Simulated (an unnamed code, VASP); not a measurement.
# Cs2Se in two plane-wave programs, part 2 of 2

Wanted: the spread between two codes on one cell, functional and k mesh. The cell is taken from a series of VASP runs on this material, whose earlier steps may have relaxed, scaled or displaced it; both programs get it as it stands. Other levels of theory on this material are compared in a session of their own.

VASP 6.6.1 and the unnamed code.

So far. Step 2 (VASP: single point, LDA, spin-orbit coupling): The run ends at a pressure of -0.66 GPa, with forces up to 0.0029 eV/Å.

### 3. The unnamed code: single point, LDA, spin-orbit coupling

Level of this step: the unnamed code beside VASP: Kohn-Sham DFT, plane waves, LDA, spin-orbit coupling (unnamed code).

The unnamed code runs on its fully relativistic PAW (standard-fr) files.

The same cell, functional (in two slightly different forms), mesh and smearing now go to the unnamed code, which takes its cutoff from its data sets.

The input, input.yaml:

```yaml
crystal:
  lattice:
    - [5.505006914, 0.0, 0.0]
    - [-2.752503457, 4.767475836, 0.0]
    - [0.0, 0.0, 6.626414]
  atoms:
    - { symbol: Cs, position: [0.666666667, 0.333333333, 0.7857068537] }
    - { symbol: Cs, position: [0.333333333, 0.666666667, 0.2142931463] }
    - { symbol: Se, position: [0.0, 0.0, 0.0] }
hamiltonian:
  xc: lda
  pseudopotentials: { kind: paw_fr }
magnetization:
  noncollinear: true
  spin_orbit: true
kpoints:
  mp_grid: { grid: [6, 6, 4] }
scf:
  occupations: { method: gaussian, width: 0.02 }
  n_extra_bands: 8
output:
  forces: true
  stress: true
  eigenvalues: true
```

Launch:

```console
> dft run input.yaml --threads 2 --pin off --max-ram 4608MiB --backend cpu --events-out ev --progress --plain --runs-dir out
```

Numbers of over 12 decimals in the logs are rounded to 6 here.

The log of the run:

```text
scf.n_extra_bands = 8 over 34 filled bands (N_el = 34.0): the run solves 42 bands
Engine: dft, aarch64-unknown-linux-gnu
Pseudopotentials: kind: paw_fr
Pseudopotential: Cs, paw_fr, valence charge 9, recommended cutoff 420 eV (normal), Cs.paw#standard-fr
Pseudopotential: Se, paw_fr, valence charge 16, recommended cutoff 420 eV (normal), Se.paw#standard-fr
Functional definition: SPW92
  exchange = slater_x
  correlation = pw_c
non-collinear run that drives no moment, with spin-orbit: no starting moment large enough to seed its density (crystal.atoms[].spin), no starting occupations that ask for one, no magnetisation constraint and no magnetic field, so the semilocal B_xc is pinned to zero
Crystal: 3 atoms, lattice volume = 173.910 Å³
Basis set: ecut = 420 eV, 3389 PW (Γ)
Bands: 42, of which v1, the nominal top of the filled ones, is band 34 counted from 1 (33 counted from 0)
Symmetry: 12 space group operations + 12 with time reversal
Magnetic group: BNS 164.86 (UNI 1316), of the structure as read, at distance tolerance 5.6e-5 Å
k-points: 24 of 144
Projection manifold: j_resolved (fully-relativistic pseudo-atomic orbitals)
Non-local potential: Cs, projectors of the file, l = 0: 3, l = 1: 4, l = 2: 4, l = 3: 4
Non-local potential: Se, projectors of the file, l = 0: 2, l = 1: 4, l = 2: 6, l = 3: 2
PAW form: soft (Blöchl's): semilocal exchange-correlation on the pseudo side does not see the compensation charge
PAW frozen core: Cs, regenerated for the run's functional, and the local potential with it (the file was generated under x = pbe(κ = 0.804, μ = 0.219515), c = pbe(β = 0.066725))
PAW frozen core: Se, regenerated for the run's functional, and the local potential with it (the file was generated under x = pbe(κ = 0.804, μ = 0.219515), c = pbe(β = 0.066725))
PAW one-centre angular grid: Cs, 194 points (default); XC on 64 Gauss nodes
PAW one-centre angular grid: Se, 590 points (default); XC on 64 Gauss nodes
Initial density: superposition of atomic densities (chi_scale 0.1, normalization cell, long waves kept (reshape's long-wave potential 0.01 eV rms))
Initial wavefunctions: pseudopotential atomic-orbital guess
Functional: x = slater, c = lda
SCF iter   1: F=—  HF=-16405.929795 eV  |F-HF|=—  |Δ(HF+E_count)|=         —  Δρ=3.69e-2  dr2=4.67e0  dr2_m=0.00e0 (ungated)  ethr=3.10e-3  |M|=0.00e0 ∫|m|=0.00e0 μB  |m|>n=0.0e0 m-floor=0.0e0 τ_xc=0.0e0  β_m=0.30  ⟨swp⟩=11.9  Hψ=3134  notcnv=0
preconditioner: auto → Resta (q_TF=auto, 2.079 Å⁻¹)  ε∞=2.8  [insulator: Δε(μ)=0.059 eV  Ē_g=9.490 eV  σ=0.020 eV  W_gap=0.96  n_scr=22 (ndim 8)  ℏωp=12.6 eV  f_vac=0.014  D(μ)=0.15/eV (n_scr^D=0)  ε∞_Penn≈2.8]
spin=Noncollinear: Resta preconditioning applied to the charge; magnetization (m_x, m_y, m_z) channels mix plain (no charge-response kernel on spin).
SCF iter   2: F=—  HF=-16404.783521 eV  |F-HF|=—  |Δ(HF+E_count)|=    1.15e0  Δρ=2.02e-2  dr2=1.10e0  dr2_m=0.00e0 (ungated)  ethr=3.10e-3  |M|=0.00e0 ∫|m|=0.00e0 μB  |m|>n=0.0e0 m-floor=0.0e0 τ_xc=0.0e0  β_m=0.42  ⟨swp⟩=2.2  Hψ=909  notcnv=0  defer=64
SCF iter   3: F=—  HF=-16404.370282 eV  |F-HF|=—  |Δ(HF+E_count)|=   4.13e-1  Δρ=8.59e-3  dr2=1.78e-1  dr2_m=0.00e0 (ungated)  ethr=3.10e-3  |M|=0.00e0 ∫|m|=0.00e0 μB  |m|>n=0.0e0 m-floor=0.0e0 τ_xc=0.0e0  β_m=0.62  ⟨swp⟩=2.0  Hψ=608  notcnv=0  defer=64
SCF iter   4: F=—  HF=-16404.304162 eV  |F-HF|=—  |Δ(HF+E_count)|=   6.61e-2  Δρ=1.73e-3  dr2=1.38e-2  dr2_m=0.00e0 (ungated)  ethr=5.23e-4  |M|=0.00e0 ∫|m|=0.00e0 μB  |m|>n=0.0e0 m-floor=0.0e0 τ_xc=0.0e0  β_m=0.69  ⟨swp⟩=2.2  Hψ=818  notcnv=0  defer=70
SCF iter   5: F=—  HF=-16404.305245 eV  |F-HF|=—  |Δ(HF+E_count)|=   1.08e-3  Δρ=5.09e-4  dr2=9.62e-4  dr2_m=0.00e0 (ungated)  ethr=4.07e-5  |M|=0.00e0 ∫|m|=0.00e0 μB  |m|>n=0.0e0 m-floor=0.0e0 τ_xc=0.0e0  β_m=0.84  ⟨swp⟩=3.4  Hψ=903  notcnv=0  defer=68
SCF iter   6: F=—  HF=-16404.306059 eV  |F-HF|=—  |Δ(HF+E_count)|=   8.15e-4  Δρ=1.40e-4  dr2=2.91e-5  dr2_m=0.00e0 (ungated)  ethr=2.83e-6  |M|=0.00e0 ∫|m|=0.00e0 μB  |m|>n=0.0e0 m-floor=0.0e0 τ_xc=0.0e0  β_m=0.86  ⟨swp⟩=3.0  Hψ=943  notcnv=0  defer=66
SCF iter   7: F=—  HF=-16404.306102 eV  |F-HF|=—  |Δ(HF+E_count)|=   4.26e-5  Δρ=2.31e-5  dr2=1.45e-6  dr2_m=0.00e0 (ungated)  ethr=8.57e-8  |M|=0.00e0 ∫|m|=0.00e0 μB  |m|>n=0.0e0 m-floor=0.0e0 τ_xc=0.0e0  β_m=0.88  ⟨swp⟩=2.0  Hψ=889  notcnv=0  defer=66
SCF iter   8: F=-16404.306104 eV  HF=-16404.306104 eV  |F-HF|=1.15e-7  |Δ(HF+E_count)|=   1.76e-6  Δρ=5.24e-6  dr2=5.76e-8  dr2_m=0.00e0 (ungated)  ethr=2.94e-10  |M|=0.00e0 ∫|m|=0.00e0 μB  |m|>n=0.0e0 m-floor=0.0e0 τ_xc=0.0e0  ⟨swp⟩=12.3  Hψ=2869  notcnv=0
SCF 1 converged in 8 iterations: F = -16404.306104 eV  dr2 = 5.76e-8
  greatest PAW one-centre occupation: 0.999 electrons in one spin orbital (limit 2), on the Se atom at site 2 (counted from 0), in its partial waves of l = 2
SCF converged after 8 iterations
Magnetization: |M| = 0.0000 μB,  M = (+0.0000, +0.0000, +0.0000) μB
Absolute magnetization: 0.0000 μB (∫|m|)
  site 0: m = (+0.0000, +0.0000, +0.0000) μB, |m| = 0.0000 μB  (R = 1.44 Å)
  site 1: m = (+0.0000, +0.0000, +0.0000) μB, |m| = 0.0000 μB  (R = 1.44 Å)
  site 2: m = (+0.0000, +0.0000, +0.0000) μB, |m| = 0.0000 μB  (R = 1.44 Å)
Free energy (F): -16404.306104 eV
Harris-Foulkes:  -16404.306104 eV  (|F-HF|=1.15e-7)
Internal energy: -16404.306104 eV  (E = F + TS)
E sigma→0 (E₀):  -16404.306104 eV
Fermi energy:    3.405121 eV
--- Per-component energies (eV) ---
  E_band       = -564.617768
  E_kinetic    = 405.947719
  E_local      = -4210.775829  (includes V_loc(G=0)·N_el)
  E_nonlocal   = -524.191429
  E_hartree    = 1975.305236
  E_xc         = -449.975519
  E_vxc        = -352.757372  (∫ρ·V_xc dr)
  E_paw        = -11641.126619  (= ΣΔE_a)
  E_vpaw       = 166.547476  (= ΣTr[D̂ρ^β])
  E_aug_tail   = -0.000608  (compensation charges beyond the density's cutoff)
  E_ewald      = -1962.256272
  E_core_change = 2.767218  (= ΣΔE_core)
  E_smearing   = -0.000000  (= −TS)
  E_closure    = 0.000000  (closes the sum)
  Σ components = -16404.306104   (vs F -16404.306104, Δ=0.00e0)
--- Forces (eV/Å), atoms counted from 1 ---
  atom   1  Cs     0.00000000     0.00000000     0.01389327
  atom   2  Cs     0.00000000    -0.00000000    -0.01389327
  atom   3  Se     0.00000000     0.00000000     0.00000000
  max |Σ_I F_I| component: 6.57e-32 eV/Å
--- Stress (GPa, compression-positive) ---
       -0.887921       0.000000       0.000000
        0.000000      -0.887921      -0.000000
        0.000000      -0.000000      -0.360451
  P = ⅓ Tr σ = -0.7121 GPa (-7.121 kbar)
--- Band table (eV; the first three rows and the last of 24) ---
  k-point 0: bands = [... 30 lower, 2.4139, 2.4139, 2.5296, 2.5296, 3.9193, 3.9193, 6.5790, 6.5790, ... 4 higher]
  k-point 1: bands = [... 30 lower, 2.3539, 2.3539, 2.5094, 2.5094, 4.4396, 4.4396, 6.6894, 6.6894, ... 4 higher]
  k-point 2: bands = [... 30 lower, 2.3178, 2.3178, 2.4899, 2.4899, 5.4935, 5.4935, 5.9213, 5.9213, ... 4 higher]
  k-point 23: bands = [... 30 lower, 2.6118, 2.6118, 2.7175, 2.7175, 6.0575, 6.0575, 6.1302, 6.1302, ... 4 higher]
```

The job ended after 18 s (2 threads of Arm Neoverse V2, shared host; peak memory 0.77 GiB).

The run ends at a pressure of -0.71 GPa, with forces up to 0.014 eV/Å.

### 4. Side by side

Known differences besides the potentials themselves: spin-orbit coupling enters by fully relativistic files in the unnamed code and inside the spheres in VASP; the two LDA forms differ slightly; the data sets hold 34 valence electrons in the unnamed code (fully relativistic PAW (standard-fr) files) and 24 in VASP; the cutoff is 420 eV in the unnamed code and 400 eV in VASP; VASP's log shows a relativistic correction to its local exchange, the unnamed code's none. Total energies have different zeros and are not compared.

The two programs side by side:

```
              quantity  unnamed  VASP  difference
        pressure (GPa)   -0.71  -0.66       -0.05
gap on the k mesh (eV)   1.029  1.034      -0.005
```

At this near-relaxed geometry the largest component of a force difference is 17 meV/Å. A gap on the mesh is an upper bound, since the band edges may lie between its points.

### 5. Results

```json
{
  "difference in gap on the k mesh (single point, LDA, spin-orbit coupling)": "-0.0051 eV",
  "r.m.s. force difference (single point, LDA, spin-orbit coupling)": "7.9 meV/Å"
}
```

**Reading.** The r.m.s. force difference is 7.9 meV/Å (single point, LDA, spin-orbit coupling), within the 12 meV/Å picked in this series as the mark of a large difference. 4 further runs of this series are not shown here. How closely two codes agree says nothing of how well the functional describes the real material.

[Lines on the potential files, build, host, timing and source positions are cut from VASP's logs without a mark.]

[Logs are printed without paths, hosts, clocks, repeated set-up lines and the standing remarks that a program may print on its own settings, such as how far it seeks lower states.]

[Hosts, paths, dates, database ids (printed as entryN), source tags and the programs' standing remarks are cut or masked in the printed files.]
